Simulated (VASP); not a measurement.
# Li3Al2 (R-3m) in VASP: further runs

One crystal, Li3Al2, is run at these levels: PBEsol; tasks: single point.

All numbers are computed with VASP 6.6.1; they aren't measurements. Logs are shortened: lines on timing, memory, paths and dates and some standing lists are left out, and cuts for length are marked.

### 1 The crystal as given

Symmetry: R-3m, No. 166, trigonal system. Conventional cell: a = 4.359 Å, b = 4.359 Å, c = 13.880 Å, α = 90.00°, β = 90.00°, γ = 120.00°. Around Li (site symmetry 3m) lie 7 Al at 2.69 to 3.08 Å and 4 Li at 2.69 to 2.71 Å. Li (site symmetry -3m) is surrounded by 6 Li at 2.69 Å and 2 Al at 2.73 Å. Around Al (site symmetry 3m) lie 3 Al at 2.65 Å and 5 Li at 2.69 to 2.86 Å.

The cell comes from a database or a generator and needn't be the stable form of this composition.

### 2 Single point, PBEsol

INCAR reads:

```
PREC     = Accurate       # precision mode
ENCUT    = 520            # plane-wave cutoff, eV
EDIFF    = 1E-6           # SCF threshold, eV
ISMEAR   = -1             # smearing method
SIGMA    = 0.1            # smearing width, eV
LREAL    = False          # projectors in reciprocal space
LASPH    = True           # aspherical terms in the spheres
NELM     = 100            # most SCF steps
ALGO     = Normal         # electronic algorithm
ISIF     = 2              # what is computed and relaxed
LWAVE    = False          # write WAVECAR
LCHARG   = False          # write CHGCAR
GGA      = PS             # functional
NBANDS   = 16             # bands
```

KPOINTS reads:

```
Automatic mesh
0
Gamma
  6 6 6
```

POSCAR reads:

```
Li3Al2
1.0
    2.1793644257      1.2582566360      4.6265806688
   -2.1793644257      1.2582566360      4.6265806688
    0.0000000000     -2.5165132818      4.6265806688
Li Al
3 2
Direct
    0.5977897500      0.5977897500      0.5977897500
    0.4022102500      0.4022102500      0.4022102500
    0.0000000000      0.0000000000      0.0000000000
    0.1963518300      0.1963518300      0.1963518300
    0.8036481700      0.8036481700      0.8036481700
```

Potentials or basis: VASP PAW PBE potentials, release 64 (Li_sv, Al).

On the command line:

```console
> cat potpaw_PBE.64/Li_sv/POTCAR potpaw_PBE.64/Al/POTCAR > POTCAR
> mpirun -np 1 vasp_std > vasp.out
```

OUTCAR:

```text
PREC = Accurate
   ENCUT = 520
   EDIFF = 1E-6
   ISMEAR = -1
   LREAL = False
   LASPH = True
   NELM = 100
   ISIF = 2
   GGA = PS

 ion  position               nearest neighbor table
   1  0.598  0.598  0.598-   4 2.69   4 2.69   4 2.69   5 2.86
   2  0.402  0.402  0.402-   5 2.69   5 2.69   5 2.69   4 2.86
   3  0.000  0.000  0.000-   4 2.73   5 2.73
   4  0.196  0.196  0.196-   5 2.65   5 2.65   5 2.65   1 2.69   1 2.69   1 2.69   3 2.73   2 2.86

   5  0.804  0.804  0.804-   4 2.65   4 2.65   4 2.65   2 2.69   2 2.69   2 2.69   3 2.73   1 2.86

  LATTYP: Found a trigonal (rhomboedric) cell.
 ALAT       =     5.2666960940
 COS(alpha) =     0.6575373653

  Lattice vectors:

 A1 = (   2.1793644257,   1.2582566360,   4.6265806688)
 A2 = (  -2.1793644257,   1.2582566360,   4.6265806688)
 A3 = (   0.0000000000,  -2.5165132818,   4.6265806688)

Analysis of symmetry for initial positions (statically):
=====================================================================
 Subroutine PRICEL returns:
 Original cell was already a primitive cell.

 Routine SETGRP: Setting up the symmetry group for a
 trigonal (rhombohedral) supercell.

 Subroutine GETGRP returns: Found 12 space group operations
 (whereof 12 operations were pure point group operations)
 out of a pool of 12 trial point group operations.

The static configuration has the point symmetry D_3d.

Analysis of symmetry for dynamics (positions and initial velocities):
=====================================================================
 Subroutine PRICEL returns:
 Original cell was already a primitive cell.

 Routine SETGRP: Setting up the symmetry group for a
 trigonal (rhombohedral) supercell.

 Subroutine GETGRP returns: Found 12 space group operations
 (whereof 12 operations were pure point group operations)
 out of a pool of 12 trial point group operations.

The dynamic configuration has the point symmetry D_3d.

 Subroutine INISYM returns: Found 12 space group operations
 (whereof 12 operations are pure point group operations),
 and found     1 'primitive' translations

----------------------------------------------------------------------------------------

                                     Primitive cell

  volume of cell :      76.1221

[... 88 lines left out ...]
   ISPIN  =      1    spin polarized calculation?
   LNONCOLLINEAR =      F non collinear calculations
   LSORBIT =      F    spin-orbit coupling
   LASPH  =      T    aspherical Exc in radial PAW
   ENCUT  =  520.0 eV  38.22 Ry    6.18 a.u.   9.79  9.79  9.79*2*pi/ulx,y,z
   NELM   =    100;   NELMIN=  2; NELMDL= -5     # of ELM steps
   EDIFF  = 0.1E-05   stopping-criterion for ELM
   LREAL  =      F    real-space projection
   EDIFFG = 0.1E-04   stopping-criterion for IOM
   NSW    =      0    number of steps for IOM
   IBRION =     -1    ionic relax: 0-MD 1-quasi-New 2-CG
   NFREE  =      0    steps in history (QN), initial steepest desc. (CG)
   ISIF   =      2    stress and relaxation
   ISYM   =      2    0-nonsym 1-usesym 2-fastsym
   POTIM  = 0.5000    time-step for ionic-motion
   TEBEG  =    0.0;   TEEND  =   0.0 temperature during run
   PSTRESS=    0.0 pullay stress
   NELECT =      15.0000    total number of electrons
   NUPDOWN=      -1.0000    fix difference up-down
   EMIN   =  10.00;   EMAX   =-10.00  energy-range for DOS
   EFERMI =   0.00;   METHOD = LEGACY
   ISMEAR =    -1;   SIGMA  =   0.10  broadening in eV -4-tet -1-fermi 0-gaus
   EFERMI_NEDOS =   21; number of points for ismear=-14 and -15
   IALGO  =     38    algorithm
   IMIX   =      4    mixing-type and parameters
     AMIX     =   0.40;   BMIX     =  1.00
     AMIX_MAG =   1.60;   BMIX_MAG =  1.00
  volume/ion in A,a.u.               =      15.22       102.74
  Fermi-wavevector in a.u.,A,eV,Ry     =   0.952654  1.800255 12.347957  0.907549
  Thomas-Fermi vector in A             =   2.081237
   LORBIT       =      0    0 simple, 1 ext, 2 COOP (PROOUT), +10 PAW based schemes
   GGA     = PS    functional components
   LHFCALC =     F    Hartree Fock is set to
   AEXX    =    0.0000 exact exchange contribution
   IVDW    =     0    specifies the selected vdW correction
   LEPSILON=     F    determine dielectric tensor
   LRPA    =     F    only Hartree local field effects (RPA)
 non-spin polarized calculation
  energy-cutoff  :      520.00
  volume of cell :       76.12
 maximum number of plane-waves:      2065
   NGX = 19   NGY = 19   NGZ = 19

 number of electron      14.9999997 magnetization

 Free energy of the ion-electron system (eV)
  ---------------------------------------------------
  ext. energy  EPLUGINS =         0.00000000
  ---------------------------------------------------
  free energy    TOTEN  =       -14.95124702 eV

  energy without entropy =      -14.91851800  energy(sigma->0) =      -14.93488251

 E-fermi :   4.2417     XC(G=0):  -8.9697

 val. band max:        4.2351728310   @ k =   0.3333   0.1667   0.0000
 cond. band min:       4.3744019119   @ k =  -0.3333   0.3333   0.1667
 fundamental gap:      0.1392290809
 Fermi energy:         4.2417172024

 k-point     1 :       0.0000    0.0000    0.0000
  band No.  band energies     occupation
      1     -41.2630      2.00000
      2     -41.1327      2.00000
      3     -41.1191      2.00000
      4      -3.8741      2.00000
      5       2.5495      2.00000
      6       3.3989      1.99956
[... 433 lines left out ...]
      3     -41.1235      2.00000
      4      -1.9238      2.00000
      5      -0.3114      2.00000
      6       1.3588      2.00000
[... 8 lines left out ...]
     15      12.0249      0.00000
     16      12.4892      0.00000

 [... further k-points ...]
[... 5 lines left out ...]
  --------------------------------------------------------------------------------------
  -------------------------------------------------------------------------------------
  Total        1.0949683      1.0949683      0.7508864     -0.0000000     -0.0000000      0.0000000
  in kB       23.0463230     23.0463230     15.8042665     -0.0000000     -0.0000000      0.0000000
  external PRESSURE =      20.6323042 kB  Pullay stress =       0.0000000 kB

 VOLUME and BASIS-vectors are now :
 -----------------------------------------------------------------------------
  energy-cutoff  :      520.00
  volume of cell :       76.12
      direct lattice vectors                 reciprocal lattice vectors
     2.179364426  1.258256636  4.626580669     0.229424686  0.132458404  0.072047449
    -2.179364426  1.258256636  4.626580669    -0.229424686  0.132458404  0.072047449
     0.000000000 -2.516513282  4.626580669     0.000000000 -0.264916809  0.072047449

 POSITION                                       TOTAL-FORCE (eV/Angst)
 -----------------------------------------------------------------------------------
      0.00000     -0.00000      8.29717         0.000000     -0.000000      0.000183
      0.00000     -0.00000      5.58257         0.000000      0.000000     -0.000183
      0.00000      0.00000      0.00000        -0.000000     -0.000000      0.000000
      0.00000     -0.00000      2.72531         0.000000     -0.000000      0.206577
      0.00000     -0.00000     11.15443         0.000000      0.000000     -0.206577
 -----------------------------------------------------------------------------------
    total drift:                                0.000000     -0.000000     -0.000000

  FREE ENERGIE OF THE ION-ELECTRON SYSTEM (eV)
  ---------------------------------------------------
  free  energy   TOTEN  =       -14.9512470214 eV

  energy  without entropy=      -14.9185180045  energy(sigma->0) =      -14.93488251
```

stdout:

```text
POSCAR found type information on POSCAR LiAl
 POSCAR found :  2 types and       5 ions
 scaLAPACK will be used
 -----------------------------------------------------------------------------
|                                                                             |
|                                                                             |
|     You enforced a specific xc type in the INCAR file but a different       |
|     I HOPE YOU KNOW WHAT YOU ARE DOING!                                     |
|                                                                             |
 -----------------------------------------------------------------------------

 LDA part: xc-table for (Slater+PW92), standard interpolation
 POSCAR, INCAR and KPOINTS ok, starting setup
 FFT: planning ... GRIDC
 FFT: planning ... GRID_SOFT
 FFT: planning ... GRID
 WAVECAR not read
 entering main loop
```

Run time: 17 s. Hardware: 1 thread of Intel Xeon 6975P-C (Granite Rapids), shared host; peak memory 0.23 GiB.

Results:

* Free energy: -14.9512 eV
* Largest force: 0.207 eV/Å
* Band gap on the k mesh: none (metal or under the smearing width)

Forces on the atoms (eV/Å):
```
Li   0.000  0.000  0.000
Li   0.000  0.000  0.000
Li   0.000  0.000  0.000
Al   0.000  0.000  0.207
Al   0.000  0.000 -0.207
```

Levels at points of the mesh, in eV from the Fermi level:
```csv
k point,band 4,band 5,band 6,band 7,band 8,band 9,band 10,band 11
"(0.00, 0.00, 0.00)",-8.12,-1.69,-0.84,0.54,0.54,1.71,1.71,2.31
"(0.50, 0.00, 0.00)",-6.24,-5.18,-1.84,-1.06,0.91,1.01,1.04,1.81
"(0.50, 0.50, 0.00)",-6.17,-4.73,-2.29,-1.90,-1.63,0.85,4.90,5.19
"(0.50, 0.50, 0.50)",-7.74,-4.35,0.28,0.28,1.14,1.14,2.55,4.19
```

Caveat: the cutoff is under 1.25 times the usual one of these potentials, so pressure, stress and relaxed cells hold a basis-set (Pulay) error; the PAW data sets were made with another functional, which shifts forces and pressure a little.

### 3 Single point, PBEsol

This run uses another cell than the first one, of 15.71 Å³/atom, 1.032 times its volume.

INCAR reads:

```
SYSTEM = Li3Al2
ALGO = Normal
EDIFF = 1E-7
ENCUT = 520
GGA = PS
ISIF = 2
ISMEAR = -1
LASPH = .TRUE.
LCHARG = .FALSE.
LREAL = .FALSE.
LWAVE = .FALSE.
NBANDS = 16
NELM = 60
PREC = Accurate
SIGMA = 0.1
```

KPOINTS reads:

```
k-points
0
G
  6 6 6
  0 0 0
```

POSCAR: that of step 2 with these lines changed.

```diff
@@ -2,5 +2,5 @@
 1.0
-    2.1793644257      1.2582566360      4.6265806688
-   -2.1793644257      1.2582566360      4.6265806688
-    0.0000000000     -2.5165132818      4.6265806688
+    2.2020677723      1.2713644193      4.6747776861
+   -2.2020677723      1.2713644193      4.6747776861
+    0.0000000000     -2.5427288485      4.6747776861
 Li Al
```

Potentials or basis: VASP PAW PBE potentials, release 64 (Li_sv, Al).

On the command line:

```console
> cat potpaw_PBE.64/Li_sv/POTCAR potpaw_PBE.64/Al/POTCAR > POTCAR
> mpirun -np 1 vasp_std > vasp.out
```

It took 23 s on 1 thread of Intel Xeon 6975P-C (Granite Rapids), shared host; peak memory 0.23 GiB.

Results (log left out):

| Property | Result |
| --- | --- |
| Free energy | -14.9726 eV |
| Largest force | 0.154 eV/Å |
| Band gap on the k mesh | none (metal or under the smearing width) |

Forces on the atoms (eV/Å):
```
Li   0.000  0.000 -0.008
Li   0.000  0.000  0.008
Li   0.000  0.000  0.000
Al   0.000  0.000  0.154
Al   0.000  0.000 -0.154
```

Levels at points of the mesh, in eV from the Fermi level:
| k point | band 3 | band 4 | band 5 | band 6 | band 7 | band 8 | band 9 | band 10 | band 11 | band 12 |
| --- | --- | --- | --- | --- | --- | --- | --- | --- | --- | --- |
| (0.00, 0.00, 0.00) | -45.42 | -8.01 | -1.68 | -0.83 | 0.51 | 0.51 | 1.70 | 1.70 | 2.14 | 4.12 |
| (0.50, 0.00, 0.00) | -45.42 | -6.17 | -5.12 | -1.80 | -1.04 | 0.87 | 0.96 | 1.05 | 1.76 | 3.51 |
| (0.50, 0.50, 0.00) | -45.42 | -6.10 | -4.67 | -2.27 | -1.86 | -1.60 | 0.80 | 4.82 | 5.10 | 5.37 |
| (0.50, 0.50, 0.50) | -45.42 | -7.64 | -4.30 | 0.26 | 0.26 | 1.14 | 1.14 | 2.38 | 4.08 | 5.20 |

Caveat: the cutoff is under 1.25 times the usual one of these potentials, so pressure, stress and relaxed cells hold a basis-set (Pulay) error; the PAW data sets were made with another functional, which shifts forces and pressure a little.

### 4 Single point, PBEsol

This run uses another cell than the first one, of 16.19 Å³/atom, 1.063 times its volume.

INCAR: that of step 3 with these lines changed.

```diff
@@ -2,3 +2,3 @@
 ALGO = Normal
-EDIFF = 1E-7
+EDIFF = 1E-6
 ENCUT = 520
@@ -12,3 +12,3 @@
 NBANDS = 16
-NELM = 60
+NELM = 80
 PREC = Accurate
```

KPOINTS is that of step 3.

POSCAR: that of step 3 with these lines changed.

```diff
@@ -2,5 +2,5 @@
 1.0
-    2.2020677723      1.2713644193      4.6747776861
-   -2.2020677723      1.2713644193      4.6747776861
-    0.0000000000     -2.5427288485      4.6747776861
+    2.2243123867      1.2842073534      4.7220008589
+   -2.2243123867      1.2842073534      4.7220008589
+    0.0000000000     -2.5684147168      4.7220008589
 Li Al
```

On the command line:

```console
> cat potpaw_PBE.64/Li_sv/POTCAR potpaw_PBE.64/Al/POTCAR > POTCAR
> mpirun -np 1 vasp_std > vasp.out
```

Wall time 18 s (1 thread of Intel Xeon 6975P-C (Granite Rapids), shared host); peak memory 0.23 GiB.

It converged, with:

```yaml
Free_energy: -14.9735 eV
Largest_force: 0.109 eV/Å
Band_gap_on_the_k_mesh: none (metal or under the smearing width)
```

Forces on the atoms (eV/Å):
```
Li   0.000  0.000 -0.015
Li   0.000  0.000  0.015
Li   0.000  0.000  0.000
Al   0.000  0.000  0.109
Al   0.000  0.000 -0.109
```

Levels at points of the mesh, in eV from the Fermi level:
```
           k point  band 5  band 6  band 7  band 8  band 9  band 10
(0.00, 0.00, 0.00)   -1.67   -0.81    0.48    0.48    1.70     1.70
(0.50, 0.00, 0.00)   -5.07   -1.75   -1.03    0.84    0.91     1.06
(0.50, 0.50, 0.00)   -4.62   -2.24   -1.82   -1.58    0.76     4.74
(0.50, 0.50, 0.50)   -4.24    0.25    0.25    1.14    1.14     2.23
```

Caveat: the cutoff is under 1.25 times the usual one of these potentials, so pressure, stress and relaxed cells hold a basis-set (Pulay) error; the PAW data sets were made with another functional, which shifts forces and pressure a little.

### 5 Overview

| cell | gap on the mesh (eV) | largest force (eV/Å) |
| --- | --- | --- |
| R-3m, 15.22 Å³/atom | none | 0.21 |
| R-3m, 15.71 Å³/atom | none | 0.15 |
| R-3m, 16.19 Å³/atom | none | 0.11 |

Alike in all rows: task single point; level PBEsol; potentials or basis VASP PAW PBE potentials, release 64 (Li_sv, Al); no spin polarisation; k mesh 6 × 6 × 6; cutoff (eV) 520; smearing fermi-dirac 0.1 eV.

Every run on the cell as given and a fine mesh finds a metal.

Caveats: the cutoff is under 1.25 times the usual one of these potentials, so pressure, stress and relaxed cells hold a basis-set (Pulay) error; the PAW data sets were made with another functional, which shifts forces and pressure a little.

Absolute energies hang on the potentials; compare differences alone.
